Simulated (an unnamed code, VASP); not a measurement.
# Li2S: VASP beside the unnamed code

Wanted: the spread between two codes on one cell, functional and k mesh. The cell is taken from a series of VASP runs on this material, whose earlier steps may have relaxed, scaled or displaced it; both programs get it as it stands.

Main program and level: unnamed code; plane waves, with VASP 6.6.1 beside it; relaxation of cell and atoms at PBEsol and relaxation of cell and atoms at r2SCAN with rVV10.

### Step 1. The starting structure

The structure is cubic, space group Fm-3m (No. 225). The conventional cell has a = 5.652 Å, b = 5.652 Å, c = 5.652 Å, α = 90.00°, β = 90.00°, γ = 90.00°. Nearest to S lie 8 Li at 2.45 Å. Li has 4 S at 2.45 Å nearest. Farther neighbours and most contacts between anions are not listed.

### Step 2. The unnamed code: relaxation of cell and atoms, PBEsol

The unnamed code runs on its default PAW (the set named soft_2) files.

The relaxed volume is the usual yardstick between codes: its relative difference is about their pressure difference at one cell divided by the bulk modulus.

The input, input.yaml:

```yaml
crystal:
  lattice:
    - [0.0, 2.8260379614, 2.8260379614]
    - [2.8260379614, 0.0, 2.8260379614]
    - [2.8260379614, 2.8260379614, 0.0]
  atoms:
    - { symbol: S, position: [0.0, 0.0, 0.0] }
    - { symbol: Li, position: [0.75, 0.75, 0.75] }
    - { symbol: Li, position: [0.25, 0.25, 0.25] }
hamiltonian:
  xc: pbesol
  pseudopotentials: { kind: paw }
kpoints:
  mp_grid: { grid: [12, 12, 12] }
scf:
  occupations: { method: methfessel_paxton, width: 0.15 }
relax:
  f_tol: 0.01
  max_steps: 60
  cell: { stress_tol: 0.05 }
output:
  forces: true
  stress: true
```

Started as:

```console
$ dft run input.yaml --threads 4 --pin off --max-ram 9216MiB --backend cpu --events-out ev --progress --plain --runs-dir out
```

Numbers of over 12 decimals in the logs are rounded to 6 here.

Log:

```text
Engine: dft, aarch64-unknown-linux-gnu
Pseudopotentials: kind: paw
Pseudopotential: S, paw, valence charge 6, recommended cutoff 420 eV (normal), S.paw
Pseudopotential: Li, paw, valence charge 3, recommended cutoff 420 eV (normal), Li.paw
Functional definition: PBEsol
  exchange = pbesol_x
  correlation = pbesol_c
Crystal: 3 atoms, lattice volume = 45.140 Å³
Basis set: ecut = 420 eV, 893 PW (Γ), exchange–correlation on 54×54×54 points (8 copies of the dense FFT grid, shifted against one another)
Bands: 10, of which v1, the nominal top of the filled ones, is band 6 counted from 1 (5 counted from 0)
Symmetry: 48 space group operations
Space group: Fm-3m (ITA 225), of the structure as read, at distance tolerance 3.6e-5 Å
k-points: 72 of 1728
Non-local potential: S, projectors of the file, l = 0: 2, l = 1: 2, l = 2: 2
Non-local potential: Li, projectors of the file, l = 0: 3, l = 1: 2, l = 2: 1
PAW form: soft (Blöchl's): semilocal exchange-correlation on the pseudo side does not see the compensation charge
PAW frozen core: S, regenerated for the run's functional, and the local potential with it (the file was generated under x = pbe(κ = 0.804, μ = 0.219515), c = pbe(β = 0.066725))
PAW one-centre angular grid: S, 110 points (default); XC on 64 Gauss nodes
PAW one-centre angular grid: Li, 110 points (default); XC on 64 Gauss nodes
Initial density: superposition of atomic densities (neutral atoms: chi_scale 0, normalization atom), corrected by the library's trained network
Initial wavefunctions: pseudopotential atomic-orbital guess
Functional: x = pbesol(κ = 0.804, μ = 0.123457), c = pbesol(β = 0.046)
SCF iter   1: F=—  HF=-1294.965064 eV  |F-HF|=—  |Δ(HF+E_count)|=         —  Δρ=3.15e-3  dr2=6.48e-3  ethr=1.77e-3  ⟨swp⟩=5.1  Hψ=4284  notcnv=0
preconditioner: auto → none  [insulator: Δε(μ)=3.144 eV  Ē_g=10.898 eV  σ=0.150 eV  W_gap=1.00  n_scr=8 (ndim 8)  ℏωp=15.6 eV  f_vac=0.001  D(μ)=-0.00/eV (n_scr^D=0)  ε∞_Penn≈3.1]
SCF iter   2: F=—  HF=-1294.961597 eV  |F-HF|=—  |Δ(HF+E_count)|=   3.47e-3  S|Δr|=    0.00e0  Δρ=1.01e-3  dr2=2.30e-4  ethr=5.40e-5  ⟨swp⟩=2.3  Hψ=1546  notcnv=0
SCF iter   3: F=—  HF=-1294.961408 eV  |F-HF|=—  |Δ(HF+E_count)|=   1.89e-4  S|Δr|=    0.00e0  Δρ=2.89e-4  dr2=3.01e-5  ethr=1.91e-6  ⟨swp⟩=2.0  Hψ=880  notcnv=0
SCF iter   4: F=—  HF=-1294.961344 eV  |F-HF|=—  |Δ(HF+E_count)|=   6.34e-5  S|Δr|=    0.00e0  Δρ=4.82e-5  dr2=5.79e-7  ethr=2.51e-7  ⟨swp⟩=2.8  Hψ=1123  notcnv=0
SCF iter   5: F=-1294.961345 eV  HF=-1294.961345 eV  |F-HF|=2.52e-8  |Δ(HF+E_count)|=   3.10e-7  S|Δr|=    0.00e0  Δρ=6.78e-6  dr2=3.30e-8  ethr=8.33e-10  ⟨swp⟩=4.0  Hψ=2107  notcnv=0
SCF 1 converged in 5 iterations: F = -1294.961345 eV  dr2 = 3.30e-8
  greatest PAW one-centre occupation: 1.000 electrons in one spin orbital (limit 2), on the Li atom at site 2 (counted from 0), in its partial waves of l = 0
relax step   1: F+E_penalty+E_count = -1294.96134474 eV  Δ(F+E_penalty+E_count) = +0.000e0 eV  max|allowed force component| = 2.467e-17 eV/Å  Δτ_max = 0.0000 Å  P = +0.065 GPa  Ω = 45.140 Å³  (5 SCF iters, dr2 threshold 1.00e-7 eV, accepted)
[...]
relax step   2: F+E_penalty+E_count = -1294.96135556 eV  Δ(F+E_penalty+E_count) = -1.082e-5 eV  max|allowed force component| = 6.322e-17 eV/Å  Δτ_max = 0.0000 Å  P = +0.026 GPa  Ω = 45.182 Å³  energy of the carried Pulay correction = -9.830e-7 eV  (3 SCF iters, dr2 threshold 1.05e-8 eV, accepted)
[...]
relax step   3: F+E_penalty+E_count = -1294.96135687 eV  Δ(F+E_penalty+E_count) = -1.305e-6 eV  max|allowed force component| = 5.397e-17 eV/Å  Δτ_max = 0.0000 Å  P = +0.026 GPa  Ω = 45.182 Å³  stress off target by 2.57e-2 GPa  SCF on the basis re-selected at this cell (its energy is not comparable with the rows above)  (6 SCF iters)
basis re-selected at this cell: Δ(F+E_penalty+E_count) = -1.305e-6 eV, ΔP = -0.000 GPa vs the last step (what re-selecting the basis moved, of the pressure what is left beyond the Pulay correction that the steps carried, after the strain that the cell walked since its last selection, with what the two solves' SCF thresholds leave and, on support functions, any second-order correction that the steps lacked; it is no m [...]
SCF converged after 6 iterations
Stability not checked: this state was not tested for a lower state beside it, because cold or Methfessel-Paxton smearing, or corrected tetrahedra, fill the levels in a way that the test cannot read (fill_not_monotonic; see scf.lower_state_search)
Free energy (F): -1294.961357 eV
Harris-Foulkes:  -1294.961357 eV  (|F-HF|=6.82e-12)
Internal energy: -1294.961357 eV  (E = F + TS)
E sigma→0 (E₀):  -1294.961357 eV
Fermi energy:    4.050172 eV
Step filling:    the computed levels leave a gap of 3.2034 eV = 21.4 smearing widths at the electron count; against every level under it full and every level over it empty, smearing changes F+E_penalty+E_count by +4.46e-51 meV and its σ→0 estimate by -2.51e-49 meV
--- Per-component energies (eV) ---
  E_band       = -174.251770
  E_kinetic    = 152.726070
  E_local      = -363.861775  (includes V_loc(G=0)·N_el)
  E_nonlocal   = -37.746039
  E_hartree    = 110.014435
  E_xc         = -118.846821
  E_vxc        = -116.903043  (∫ρ·V_xc dr)
  E_paw        = -623.519891  (= ΣΔE_a)
  E_vpaw       = -28.495922  (= ΣTr[D̂ρ^β])
  E_aug_tail   = 0.000035  (compensation charges beyond the density's cutoff)
  E_ewald      = -413.789320
  E_core_change = 0.061949  (= ΣΔE_core)
  E_smearing   = 0.000000  (= −TS)
  E_closure    = 0.000000  (closes the sum)
  Σ components = -1294.961357   (vs F -1294.961357, Δ=0.00e0)
--- Forces (eV/Å), atoms counted from 1 ---
  atom   1  S     -0.00000000     0.00000000    -0.00000000
  atom   2  Li    -0.00000000     0.00000000    -0.00000000
  atom   3  Li     0.00000000     0.00000000     0.00000000
  max |Σ_I F_I| component: 1.85e-17 eV/Å
--- Stress (GPa, compression-positive) ---
        0.025688      -0.000000      -0.000000
       -0.000000       0.025688      -0.000000
       -0.000000      -0.000000       0.025688
  P = ⅓ Tr σ = 0.0257 GPa (0.257 kbar)
--- Relaxed structure (2 steps of the walk, 2 accepted, 1 SCFs on fresh bases) ---
  F+E_penalty+E_count = -1294.96135687 eV   max|allowed force component| = 5.397e-17 eV/Å   (the final SCF, on the basis selected at the relaxed cell)
  cell:  # Å, volume = 45.1820 Å³
    - [0, 2.826909, 2.826909]
    - [2.826909, 0, 2.826909]
    - [2.826909, 2.826909, 0]
  atoms:
    - { symbol: S, position: [0, 0, 0] }
    - { symbol: Li, position: [0.750000, 0.750000, 0.750000] }
    - { symbol: Li, position: [0.25, 0.25, 0.25] }
```

Run time: 1.3 s. Hardware: 4 threads of Arm Neoverse V2, shared host; peak memory 0.34 GiB; 4.2 s of CPU time.

### Step 3. VASP: relaxation of cell and atoms, PBEsol

The same cell, functional, mesh and smearing now go to VASP, with its own data sets and cutoff.

Lines of VASP's logs that name or quote its potential files are left out.

The input, INCAR:

```
SYSTEM = Li2S
PREC = Accurate
ENCUT = 650
EDIFF = 1E-06
NELM = 100
ISMEAR = 1
SIGMA = 0.15
LREAL = .FALSE.
ALGO = Normal
GGA = PS
NBANDS = 12
LORBIT = 11
LWAVE = .FALSE.
LCHARG = .FALSE.
KPAR = 4
IBRION = 2
NSW = 50
ISIF = 3
EDIFFG = -0.006
```

The input, POSCAR:

```
Li2S
1.0
    0.0000000000      2.8260379614      2.8260379614
    2.8260379614      0.0000000000      2.8260379614
    2.8260379614      2.8260379614      0.0000000000
S Li
1 2
Direct
    0.0000000000      0.0000000000      0.0000000000
    0.7500000000      0.7500000000      0.7500000000
    0.2500000000      0.2500000000      0.2500000000
```

The input, KPOINTS:

```
Automatic mesh
0
Gamma
12 12 12
0 0 0
```

PAW data sets: S and Li_sv (PBE family, release 64).

Started as:

```console
$ mpirun -np 4 vasp_std
```

Log:

```text
[banner, memory and clock lines left out]
running    4 mpi-ranks, on    1 nodes
 distrk:  each k-point on    1 cores,    4 groups
 distr:  one band on    1 cores,    1 groups

 POSCAR found type information on POSCAR S Li
 POSCAR found :  2 types and       3 ions
|                                                                             |
|               ----> ADVICE to this user running VASP <----                  |
|                                                                             |
|     You enforced a specific xc type in the INCAR file but a different       |
|     [... a line on the potential file left out ...]
|     I HOPE YOU KNOW WHAT YOU ARE DOING!                                     |
|                                                                             |

 LDA part: xc-table for (Slater+PW92), standard interpolation
 POSCAR, INCAR and KPOINTS ok, starting setup
 FFT: planning ... GRIDC
 FFT: planning ... GRID_SOFT
 FFT: planning ... GRID
 WAVECAR not read
 entering main loop
       N       E                     dE             d eps       ncg     rms          rms(c)
DAV:   1     0.503874936607E+02    0.50387E+02   -0.62266E+03  1728   0.114E+03
DAV:   2    -0.527735916001E+01   -0.55665E+02   -0.52519E+02  2064   0.219E+02
DAV:   3    -0.124285709640E+02   -0.71512E+01   -0.71070E+01  3168   0.538E+01
DAV:   4    -0.126658941575E+02   -0.23732E+00   -0.23721E+00  2460   0.119E+01
DAV:   5    -0.126709847962E+02   -0.50906E-02   -0.50903E-02  2560   0.149E+00    0.362E+00
DAV:   6    -0.123969089363E+02    0.27408E+00   -0.45841E-01  2072   0.287E+00    0.261E+00
DAV:   7    -0.123724609842E+02    0.24448E-01   -0.12426E-01  2408   0.169E+00    0.151E+00
DAV:   8    -0.123769272569E+02   -0.44663E-02   -0.25010E-02  2420   0.961E-01    0.588E-01
DAV:   9    -0.123765502416E+02    0.37702E-03   -0.75935E-04  2280   0.178E-01    0.382E-01
DAV:  10    -0.123766018651E+02   -0.51624E-04   -0.81641E-04  1880   0.164E-01    0.190E-01
DAV:  11    -0.123765968378E+02    0.50274E-05   -0.49177E-05  2316   0.593E-02    0.789E-02
DAV:  12    -0.123765968331E+02    0.46890E-08   -0.26597E-06  2296   0.140E-02
   1 F= -.12376597E+02 E0= -.12376917E+02  d E =-.123766E+02
 curvature:   0.00 expect dE= 0.000E+00 dE for cont linesearch  0.000E+00
 trial: gam= 0.00000 g(F)=  0.850E-47 g(S)=  0.894E-05 ort = 0.000E+00 (trialstep = 0.100E+01)
 search vector abs. value=  0.894E-05
 reached required accuracy - stopping structural energy minimisation
```

OUTCAR, selected parts (step 3):

```text
ion  position               nearest neighbor table
   1  0.000  0.000  0.000-   2 2.45   2 2.45   2 2.45   3 2.45   3 2.45   3 2.45   3 2.45   2 2.45

  LATTYP: Found a face centered cubic cell.
 ALAT       =     5.6520759228

 Subroutine GETGRP returns: Found 48 space group operations
 (whereof 48 operations were pure point group operations)

The static configuration has the point symmetry O_h .

 Found     72 irreducible k-points:

   k-points           NKPTS =     72   k-points in BZ     NKDIM =     72   number of bands    NBANDS=     12

   dimension x,y,z NGX =    36 NGY =   36 NGZ =   36
   dimension x,y,z NGXF=    72 NGYF=   72 NGZF=   72

   ENCUT  =  650.0 eV  47.77 Ry    6.91 a.u.   8.31  8.31  8.31*2*pi/ulx,y,z

   NELECT =      12.0000    total number of electrons

 k-points in reciprocal lattice and weights: Automatic mesh
   0.00000000  0.00000000  0.00000000       0.001
   0.08333333  0.00000000  0.00000000       0.005
   0.16666667  0.00000000  0.00000000       0.005
   0.25000000  0.00000000  0.00000000       0.005
   0.33333333  0.00000000  0.00000000       0.005
   0.41666667  0.00000000  0.00000000       0.005
   0.50000000  0.00000000  0.00000000       0.002
   0.08333333  0.08333333  0.00000000       0.003
   0.16666667  0.08333333  0.00000000       0.014
[...]
-0.33333333  0.50000000  0.16666667       0.007
  -0.25000000  0.50000000  0.25000000       0.003

 average (electrostatic) potential at core
       1 -87.7512       2 -61.1878       3 -61.1878

 E-fermi :   1.6058

 k-point     1 :       0.0000    0.0000    0.0000
  band No.  band energies     occupation
    ...
      2     -41.8360      2.00000
      3      -9.5206      2.00000
      4       1.5639      1.45222
      5       1.5639      1.45222
      6       1.5639      1.45222
      7       5.7913      0.00000
      8       7.7220      0.00000
      9       7.7220      0.00000
     10       7.7221      0.00000
     11      12.7605      0.00000
    ...

 k-point     2 :       0.0833    0.0000    0.0000
  band No.  band energies     occupation
    ...
      2     -41.8369      2.00000
      3      -9.4936      2.00000
      4       1.2574      2.00493
      5       1.5206      1.80998
      6       1.5206      1.80998
      7       6.0145      0.00000
      8       7.8381      0.00000
      9       7.8381      0.00000
     10       7.8917      0.00000
     11      12.1256      0.00000
    ...

 k-point     3 :       0.1667    0.0000    0.0000
  band No.  band energies     occupation
    ...
      2     -41.8393      2.00000
      3      -9.4175      2.00000
      4       0.5623      2.00000
      5       1.4092      2.06891
      6       1.4092      2.06891
      7       6.4649      0.00000
      8       8.1052      0.00000
      9       8.1053      0.00000
     10       8.3635      0.00000
     11      11.4789      0.00000
    ...

  Total       -0.0136151     -0.0136151     -0.0136151      0.0000000      0.0000000      0.0000000
  in kB       -0.4832438     -0.4832438     -0.4832438      0.0000000      0.0000000      0.0000000
  external PRESSURE =      -0.4832438 kB  Pullay stress =       0.0000000 kB

  energy-cutoff  :      650.00
  volume of cell :       45.14
      direct lattice vectors                 reciprocal lattice vectors
     0.000000000  2.826037961  2.826037961    -0.176926144  0.176926144  0.176926144
     2.826037961  0.000000000  2.826037961     0.176926144 -0.176926144  0.176926144
     2.826037961  2.826037961  0.000000000     0.176926144  0.176926144 -0.176926144

 POSITION                                       TOTAL-FORCE (eV/Angst)
 -----------------------------------------------------------------------------------
      0.00000      0.00000      0.00000        -0.000000      0.000000     -0.000000
      4.23906      4.23906      4.23906         0.000000      0.000000     -0.000000
      1.41302      1.41302      1.41302        -0.000000     -0.000000      0.000000
 -----------------------------------------------------------------------------------
    total drift:                                0.000000      0.000000      0.000000

  FREE ENERGIE OF THE ION-ELECTRON SYSTEM (eV)
  ---------------------------------------------------
  free  energy   TOTEN  =       -12.3765968331 eV

  energy  without entropy=      -12.3775566444  energy(sigma->0) =      -12.37691677

 reached required accuracy - stopping structural energy minimisation

 total charge
# of ion       s       p       d       tot
------------------------------------------
    1        1.297   2.478   0.000   3.775
    2        2.023   0.067   0.000   2.090
    3        2.023   0.067   0.000   2.090
--------------------------------------------------
tot          5.343   2.611   0.000   7.954

[... 3 further parts left out ...]
```

Methfessel-Paxton smearing is not meant for a cell with a gap.

### Step 4. Side by side

Known differences besides the potentials themselves: both relaxations stop at a tolerance, which leaves soft axes loose, and VASP keeps its plane-wave basis; the cutoff is 420 eV in the unnamed code and 650 eV in VASP; the unnamed code makes its cores anew for this functional, VASP keeps those of its PBE data sets; VASP leaves aspherical gradient terms in its spheres out (LASPH is not set), the unnamed code keeps them; the unnamed code adds a Pulay correction to the stress that steers its cell, VASP none. Total energies have different zeros and are not compared.

Both answers:

| quantity | unnamed code | VASP | difference |
| --- | --- | --- | --- |
| volume (Å³) | 45.18 | 45.14 | +0.09 % |
| edge a after relaxation, in the typed setting (Å) | 3.998 | 3.997 | +0.03 % |

The walks stopped with 0.03 GPa left in the unnamed code and -0.05 GPa in VASP; each walk ends within a tolerance, so the volume difference is uncertain by about these residues over the bulk modulus, most in soft cells.

(Continued in part 2 of 2.)

[Lines on the potential files, build, host, timing and source positions are cut from VASP's logs without a mark.]

[Logs are printed without paths, hosts, clocks, repeated set-up lines and the standing remarks that a program may print on its own settings, such as how far it seeks lower states.]

[Hosts, paths, dates, database ids (printed as entryN), source tags and the programs' standing remarks are cut or masked in the printed files.]
